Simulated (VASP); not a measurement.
# Cu3Pd in VASP: further runs

Cu3Pd is run at these levels: PBEsol; tasks: relaxation of shape and atoms at fixed volume.

Everything below comes from runs of VASP 6.6.1. Logs are shortened: lines on timing, memory, paths and dates and some standing lists are left out, and cuts for length are marked.

### 1 The cell of the first run

The typed cell holds 4 atoms: a = 3.617 Å, b = 3.617 Å, c = 3.617 Å, α = 90.00°, β = 90.00°, γ = 90.00°.

### 2 Relaxation of shape and atoms at fixed volume, PBEsol (11.83 Å³/atom)

The input, INCAR:

```
SYSTEM = Cu3Pd
PREC = Accurate
ENCUT = 600
EDIFF = 1E-6
ISMEAR = 0
SIGMA = 0.1
LREAL = .False.
LASPH = .True.
NELM = 60
ALGO = Fast
ISIF = 4
LWAVE = .False.
LCHARG = .False.
GGA = PS
IBRION = 2
NSW = 50
EDIFFG = -0.01
```

The input, KPOINTS:

```
Automatic mesh
0
Gamma
  12 12 12
  0 0 0
```

The input, POSCAR:

```
Cu3Pd
1.0
    3.6170010892      0.0000000000      0.0000000000
    0.0000000000      3.6170010892      0.0000000000
    0.0000000000      0.0000000000      3.6166771146
Cu Pd
3 1
Direct
    0.0000000000      0.5000000000      0.5000000000
    0.5000000000      0.0000000000      0.5000000000
    0.5000000000      0.5000000000      0.0000000000
    0.0000000000      0.0000000000      0.0000000000
```

Potentials or basis: VASP PAW PBE potentials, release 64 (Cu, Pd).

Run with:

```
cat potpaw_PBE.64/Cu/POTCAR potpaw_PBE.64/Pd/POTCAR > POTCAR
mpirun -np 1 vasp_std > vasp.out
```

OUTCAR:

```text
SYSTEM = Cu3Pd
   PREC = Accurate
   ENCUT = 600
   EDIFF = 1E-6
   ISMEAR = 0
   LREAL = .False.
   LASPH = .True.
   NELM = 60
   ISIF = 4
   GGA = PS
   IBRION = 2
   NSW = 50
   EDIFFG = -0.01

 ion  position               nearest neighbor table
   1  0.000  0.500  0.500-   3 2.56   4 2.56   3 2.56   4 2.56   4 2.56   4 2.56   3 2.56   3 2.56
                             2 2.56   2 2.56   2 2.56   2 2.56
   2  0.500  0.000  0.500-   3 2.56   4 2.56   3 2.56   4 2.56   3 2.56   3 2.56   4 2.56   4 2.56
                             1 2.56   1 2.56   1 2.56   1 2.56
   3  0.500  0.500  0.000-   1 2.56   2 2.56   1 2.56   2 2.56   2 2.56   2 2.56   1 2.56   1 2.56
                             4 2.56   4 2.56   4 2.56   4 2.56
   4  0.000  0.000  0.000-   1 2.56   2 2.56   1 2.56   2 2.56   1 2.56   1 2.56   2 2.56   2 2.56
                             3 2.56   3 2.56   3 2.56   3 2.56

  LATTYP: Found a simple tetragonal cell.
 ALAT       =     3.6170010892
 C/A-ratio  =     0.9999104301

  Lattice vectors:

 A1 = (   3.6170010892,   0.0000000000,   0.0000000000)
 A2 = (   0.0000000000,   3.6170010892,   0.0000000000)
 A3 = (   0.0000000000,   0.0000000000,   3.6166771146)

Analysis of symmetry for initial positions (statically):
=====================================================================
 Subroutine PRICEL returns:
 Original cell was already a primitive cell.

 Routine SETGRP: Setting up the symmetry group for a
 simple tetragonal supercell.

 Subroutine GETGRP returns: Found 16 space group operations
 (whereof 16 operations were pure point group operations)
 out of a pool of 16 trial point group operations.

The static configuration has the point symmetry D_4h.

Analysis of symmetry for dynamics (positions and initial velocities):
=====================================================================
 Subroutine PRICEL returns:
 Original cell was already a primitive cell.

 Routine SETGRP: Setting up the symmetry group for a
 simple tetragonal supercell.

 Subroutine GETGRP returns: Found 16 space group operations
 (whereof 16 operations were pure point group operations)
 out of a pool of 16 trial point group operations.

The dynamic configuration has the point symmetry D_4h.

 Subroutine INISYM returns: Found 16 space group operations
 (whereof 16 operations are pure point group operations),
 and found     1 'primitive' translations

----------------------------------------------------------------------------------------

                                     Primitive cell

  volume of cell :      47.3159

  direct lattice vectors                    reciprocal lattice vectors
     3.617001089  0.000000000  0.000000000     0.276472131  0.000000000  0.000000000
     0.000000000  3.617001089  0.000000000     0.000000000  0.276472131  0.000000000
     0.000000000  0.000000000  3.616677115     0.000000000  0.000000000  0.276496897

  length of vectors
     3.617001089  3.617001089  3.616677115     0.276472131  0.276472131  0.276496897

  position of ions in fractional coordinates (direct lattice)
     0.000000000  0.500000000  0.500000000
     0.500000000  0.000000000  0.500000000
     0.500000000  0.500000000  0.000000000
     0.000000000  0.000000000  0.000000000

  ion indices of the primitive-cell ions
   primitive index   ion index
                 1           1
                 2           2
                 3           3
                 4           4

----------------------------------------------------------------------------------------

 KPOINTS: Automatic mesh

Automatic generation of k-mesh.
 Grid dimensions read from file:
 generate k-points for:   12   12   12

 Generating k-lattice:

  Cartesian coordinates                     Fractional coordinates (reciprocal lattice)
     0.023039344  0.000000000  0.000000000     0.083333333  0.000000000  0.000000000
     0.000000000  0.023039344  0.000000000     0.000000000  0.083333333  0.000000000
     0.000000000  0.000000000  0.023041408     0.000000000  0.000000000  0.083333333

  Length of vectors
     0.023039344  0.023039344  0.023041408

  Shift w.r.t. Gamma in fractional coordinates (k-lattice)
     0.000000000  0.000000000  0.000000000

 Subroutine IBZKPT returns following result:
 ===========================================

 Found    196 irreducible k-points:

 Following reciprocal coordinates:
            Coordinates               Weight
  0.000000  0.000000  0.000000      1.000000
  0.083333  0.000000  0.000000      4.000000
  0.166667  0.000000  0.000000      4.000000
  0.250000  0.000000  0.000000      4.000000
  0.333333  0.000000  0.000000      4.000000
  0.416667  0.000000  0.000000      4.000000
[... 16 lines left out ...]
  0.333333  0.333333  0.000000      4.000000
  0.416667  0.333333  0.000000      8.000000
 [... further k-points ...]
   k-points           NKPTS =    196   k-points in BZ     NKDIM =    196   number of bands    NBANDS=     25
   number of dos      NEDOS =    301   number of ions     NIONS =      4
   total plane-waves  NPLWV =  27000
   dimension x,y,z NGX =    30 NGY =   30 NGZ =   30
   dimension x,y,z NGXF=    60 NGYF=   60 NGZF=   60
   ions per type =               3   1
   NGX,Y,Z   is equivalent  to a cutoff of  13.79, 13.79, 13.79 a.u.
   NGXF,Y,Z  is equivalent  to a cutoff of  27.58, 27.58, 27.58 a.u.
 SYSTEM =  Cu3Pd
   PREC   = accura    normal or accurate (medium, high low for compatibility)
   ISTART =      0    job   : 0-new  1-cont  2-samecut
   ICHARG =      2    charge: 1-file 2-atom 10-const
   ISPIN  =      1    spin polarized calculation?
   LNONCOLLINEAR =      F non collinear calculations
   LSORBIT =      F    spin-orbit coupling
   LASPH  =      T    aspherical Exc in radial PAW
   ENCUT  =  600.0 eV  44.10 Ry    6.64 a.u.   7.22  7.22  7.22*2*pi/ulx,y,z
   NELM   =     60;   NELMIN=  2; NELMDL= -5     # of ELM steps
   EDIFF  = 0.1E-05   stopping-criterion for ELM
   LREAL  =      F    real-space projection
   EDIFFG = -.1E-01   stopping-criterion for IOM
   NSW    =     50    number of steps for IOM
   IBRION =      2    ionic relax: 0-MD 1-quasi-New 2-CG
   NFREE  =      1    steps in history (QN), initial steepest desc. (CG)
   ISIF   =      4    stress and relaxation
   ISYM   =      2    0-nonsym 1-usesym 2-fastsym
   POTIM  = 0.5000    time-step for ionic-motion
   TEBEG  =    0.0;   TEEND  =   0.0 temperature during run
   PSTRESS=    0.0 pullay stress
   NELECT =      43.0000    total number of electrons
   NUPDOWN=      -1.0000    fix difference up-down
   EMIN   =  10.00;   EMAX   =-10.00  energy-range for DOS
   EFERMI =   0.00;   METHOD = LEGACY
   ISMEAR =     0;   SIGMA  =   0.10  broadening in eV -4-tet -1-fermi 0-gaus
   EFERMI_NEDOS =   21; number of points for ismear=-14 and -15
   IALGO  =     68    algorithm
   IMIX   =      4    mixing-type and parameters
     AMIX     =   0.40;   BMIX     =  1.00
     AMIX_MAG =   1.60;   BMIX_MAG =  1.00
  volume/ion in A,a.u.               =      11.83        79.83
  Fermi-wavevector in a.u.,A,eV,Ry     =   1.585728  2.996591 34.212294  2.514533
  Thomas-Fermi vector in A             =   2.685148
   LORBIT       =      0    0 simple, 1 ext, 2 COOP (PROOUT), +10 PAW based schemes
   GGA     = PS    functional components
   LHFCALC =     F    Hartree Fock is set to
   AEXX    =    0.0000 exact exchange contribution
   IVDW    =     0    specifies the selected vdW correction
   LEPSILON=     F    determine dielectric tensor
   LRPA    =     F    only Hartree local field effects (RPA)
 conjugate gradient relaxation of ions
 non-spin polarized calculation
 RMM-DIIS sequential band-by-band and
 Gauss-broadening in eV      SIGMA  =   0.10
  energy-cutoff  :      600.00
  volume of cell :       47.32
 maximum number of plane-waves:      1596
 NGX is ok and might be reduce to    30
   NGX = 15   NGY = 15   NGZ = 15

 number of electron      42.9999977 magnetization

 Free energy of the ion-electron system (eV)
  ---------------------------------------------------
  ext. energy  EPLUGINS =         0.00000000
  ---------------------------------------------------
  free energy    TOTEN  =       -19.25501523 eV

  energy without entropy =      -19.24894369  energy(sigma->0) =      -19.25197946

 E-fermi :   8.7163     XC(G=0): -13.3856

 val. band max:        8.7004443227   @ k =   0.3333   0.0000   0.4167
 cond. band min:       8.7183254669   @ k =   0.4167   0.3333   0.0833
 fundamental gap:      0.0178811442
 Fermi energy:         8.7162911751

 k-point     1 :       0.0000    0.0000    0.0000
  band No.  band energies     occupation
      1      -0.3640      2.00000
      2       3.1737      2.00000
      3       3.1737      2.00000
      4       3.9762      2.00000
      5       3.9763      2.00000
      6       3.9763      2.00000
[... 17 lines left out ...]
     24      10.7663      0.00000
     25      17.4072      0.00000

 k-point     2 :       0.0833    0.0000    0.0000
  band No.  band energies     occupation
      1      -0.2755      2.00000
      2       3.2129      2.00000
      3       3.2170      2.00000
      4       4.0028      2.00000
      5       4.0076      2.00000
      6       4.0077      2.00000
[... 17 lines left out ...]
     24      11.0702      0.00000
     25      17.5544      0.00000

 k-point     3 :       0.1667    0.0000    0.0000
  band No.  band energies     occupation
      1      -0.0131      2.00000
      2       3.3109      2.00000
      3       3.3406      2.00000
      4       4.0805      2.00000
      5       4.1018      2.00000
      6       4.1018      2.00000
[... 552 lines left out ...]
 k-point    23 :       0.3333    0.3333    0.0000
  band No.  band energies     occupation
      1       2.1320      2.00000
      2       3.8881      2.00000
      3       4.2070      2.00000
      4       4.6008      2.00000
      5       4.6083      2.00000
      6       4.8104      2.00000
[... 17 lines left out ...]
     24      13.1735      0.00000
     25      15.8486      0.00000

 k-point    24 :       0.4167    0.3333    0.0000
  band No.  band energies     occupation
      1       2.6607      2.00000
      2       3.7399      2.00000
      3       4.3666      2.00000
      4       4.6414      2.00000
      5       4.7242      2.00000
      6       4.9061      2.00000
[... 17 lines left out ...]
     24      12.1235      0.00000
     25      16.7652      0.00000

 [... further k-points ...]

------------------------ aborting loop because EDIFF is reached ----------------------------------------

  FORCE on cell =-STRESS in cart. coord.  units (eV):
  Direction    XX          YY          ZZ          XY          YZ          ZX
  --------------------------------------------------------------------------------------
  -------------------------------------------------------------------------------------
  Total        1.9038282      1.9038282      1.9056953      0.0000000      0.0000000      0.0000000
  in kB       64.4660879     64.4660879     64.5293113      0.0000000      0.0000000      0.0000000
  external PRESSURE =      64.4871624 kB  Pullay stress =       0.0000000 kB

 VOLUME and BASIS-vectors are now :
 -----------------------------------------------------------------------------
  energy-cutoff  :      600.00
  volume of cell :       47.32
      direct lattice vectors                 reciprocal lattice vectors
     3.617001089  0.000000000  0.000000000     0.276472131  0.000000000  0.000000000
     0.000000000  3.617001089  0.000000000     0.000000000  0.276472131  0.000000000
     0.000000000  0.000000000  3.616677115     0.000000000  0.000000000  0.276496897

 POSITION                                       TOTAL-FORCE (eV/Angst)
 -----------------------------------------------------------------------------------
      0.00000      1.80850      1.80834         0.000000      0.000000      0.000000
      1.80850      0.00000      1.80834         0.000000      0.000000      0.000000
      1.80850      1.80850      0.00000         0.000000      0.000000      0.000000
      0.00000      0.00000      0.00000         0.000000      0.000000      0.000000
 -----------------------------------------------------------------------------------
    total drift:                                0.000000      0.000000     -0.000000

  FREE ENERGIE OF THE ION-ELECTRON SYSTEM (eV)
  ---------------------------------------------------
  free  energy   TOTEN  =       -19.2550152336 eV

  energy  without entropy=      -19.2489436896  energy(sigma->0) =      -19.25197946

 reached required accuracy - stopping structural energy minimisation
```

It took 2.2 min on 1 thread of Intel Xeon 6975P-C (Granite Rapids), shared host; peak memory 0.37 GiB.

What came out:

| Property | Result |
| --- | --- |
| Free energy | -19.2550 eV |
| Pressure after relaxing | 6.4 GPa |
| Band gap on the k mesh | zero (an odd number of electrons rules out a gap without spin polarisation) |

Final structure:
```cif
data_structure
_symmetry_space_group_name_H-M 'P 1'
_symmetry_Int_Tables_number 1
_cell_length_a 3.6170
_cell_length_b 3.6170
_cell_length_c 3.6167
_cell_angle_alpha 90.000
_cell_angle_beta 90.000
_cell_angle_gamma 90.000
_cell_volume 47.32
loop_
_atom_site_label
_atom_site_type_symbol
_atom_site_fract_x
_atom_site_fract_y
_atom_site_fract_z
_atom_site_occupancy
Cu1 Cu 0.00000 0.50000 0.50000 1
Cu2 Cu 0.50000 0.00000 0.50000 1
Cu3 Cu 0.50000 0.50000 0.00000 1
Pd1 Pd 0.00000 0.00000 0.00000 1
```

Caveat: the relaxation stopped at its first step, so nothing moved; the PAW data sets were made with another functional, which shifts forces and pressure a little.

### 3 Relaxation of shape and atoms at fixed volume, PBEsol (12.56 Å³/atom)

This run uses another cell than the first one, of 12.56 Å³/atom.

The input, INCAR:

```
PREC = Accurate
ENCUT = 600
EDIFF = 1E-7
ISMEAR = 0
SIGMA = 0.1
LREAL = F
LASPH = T
NELM = 100
ALGO = Fast
ISIF = 4
LWAVE = F
LCHARG = F
GGA = PS
IBRION = 2
NSW = 50
EDIFFG = -0.01
```

The input, KPOINTS:

```
Automatic mesh
0
Gamma
  12 12 12
```

The input, POSCAR:

```
Cu3Pd
1.0
    3.6900915105      0.0000000000      0.0000000000
    0.0000000000      3.6900915105      0.0000000000
    0.0000000000      0.0000000000      3.6897609892
Cu Pd
3 1
Direct
    0.0000000000      0.5000000000      0.5000000000
    0.5000000000      0.0000000000      0.5000000000
    0.5000000000      0.5000000000      0.0000000000
    0.0000000000      0.0000000000      0.0000000000
```

Potentials or basis: VASP PAW PBE potentials, release 64 (Cu, Pd).

Run with:

```
cat potpaw_PBE.64/Cu/POTCAR potpaw_PBE.64/Pd/POTCAR > POTCAR
mpirun -np 1 vasp_std > vasp.out
```

OUTCAR:

```text
PREC = Accurate
   ENCUT = 600
   EDIFF = 1E-7
   ISMEAR = 0
   LREAL = F
   LASPH = T
   NELM = 100
   ISIF = 4
   GGA = PS
   IBRION = 2
   NSW = 50
   EDIFFG = -0.01

 ion  position               nearest neighbor table
   1  0.000  0.500  0.500-   3 2.61   4 2.61   3 2.61   4 2.61   4 2.61   4 2.61   3 2.61   3 2.61
                             2 2.61   2 2.61   2 2.61   2 2.61
   2  0.500  0.000  0.500-   3 2.61   4 2.61   3 2.61   4 2.61   3 2.61   3 2.61   4 2.61   4 2.61
                             1 2.61   1 2.61   1 2.61   1 2.61
[... 882 lines left out ...]
  -------------------------------------------------------------------------------------
  Total       -1.3805427     -1.3805427     -1.3789969      0.0000000     -0.0000000     -0.0000000
  in kB      -44.0238403    -44.0238403    -43.9745470      0.0000000     -0.0000000     -0.0000000
  external PRESSURE =     -44.0074092 kB  Pullay stress =       0.0000000 kB

 VOLUME and BASIS-vectors are now :
 -----------------------------------------------------------------------------
  energy-cutoff  :      600.00
  volume of cell :       50.24
      direct lattice vectors                 reciprocal lattice vectors
     3.690091510  0.000000000  0.000000000     0.270995989  0.000000000  0.000000000
     0.000000000  3.690091510  0.000000000     0.000000000  0.270995989  0.000000000
     0.000000000  0.000000000  3.689760989     0.000000000  0.000000000  0.271020265

 POSITION                                       TOTAL-FORCE (eV/Angst)
 -----------------------------------------------------------------------------------
      0.00000      1.84505      1.84488         0.000000      0.000000      0.000000
      1.84505      0.00000      1.84488         0.000000      0.000000      0.000000
      1.84505      1.84505      0.00000         0.000000      0.000000      0.000000
      0.00000      0.00000      0.00000         0.000000      0.000000      0.000000
 -----------------------------------------------------------------------------------
    total drift:                                0.000000      0.000000     -0.000000

  FREE ENERGIE OF THE ION-ELECTRON SYSTEM (eV)
  ---------------------------------------------------
  free  energy   TOTEN  =       -19.2679619825 eV

  energy  without entropy=      -19.2611523070  energy(sigma->0) =      -19.26455714

 reached required accuracy - stopping structural energy minimisation
```

Run time: 2.5 min. Hardware: 1 thread of Intel Xeon 6975P-C (Granite Rapids), shared host; peak memory 0.39 GiB.

What came out:

| Quantity | Value |
| --- | --- |
| Free energy | -19.2680 eV |
| Pressure after relaxing | -4.4 GPa |
| Band gap on the k mesh | zero (an odd number of electrons rules out a gap without spin polarisation) |

Final structure:
```
Cu Pd
1.0
     3.69009    0.00000    0.00000
     0.00000    3.69009    0.00000
     0.00000    0.00000    3.68976
Cu Pd
3 1
Direct
  0.00000 0.50000 0.50000
  0.50000 0.00000 0.50000
  0.50000 0.50000 0.00000
  0.00000 0.00000 0.00000
```

Caveat: the relaxation stopped at its first step, so nothing moved; the PAW data sets were made with another functional, which shifts forces and pressure a little.
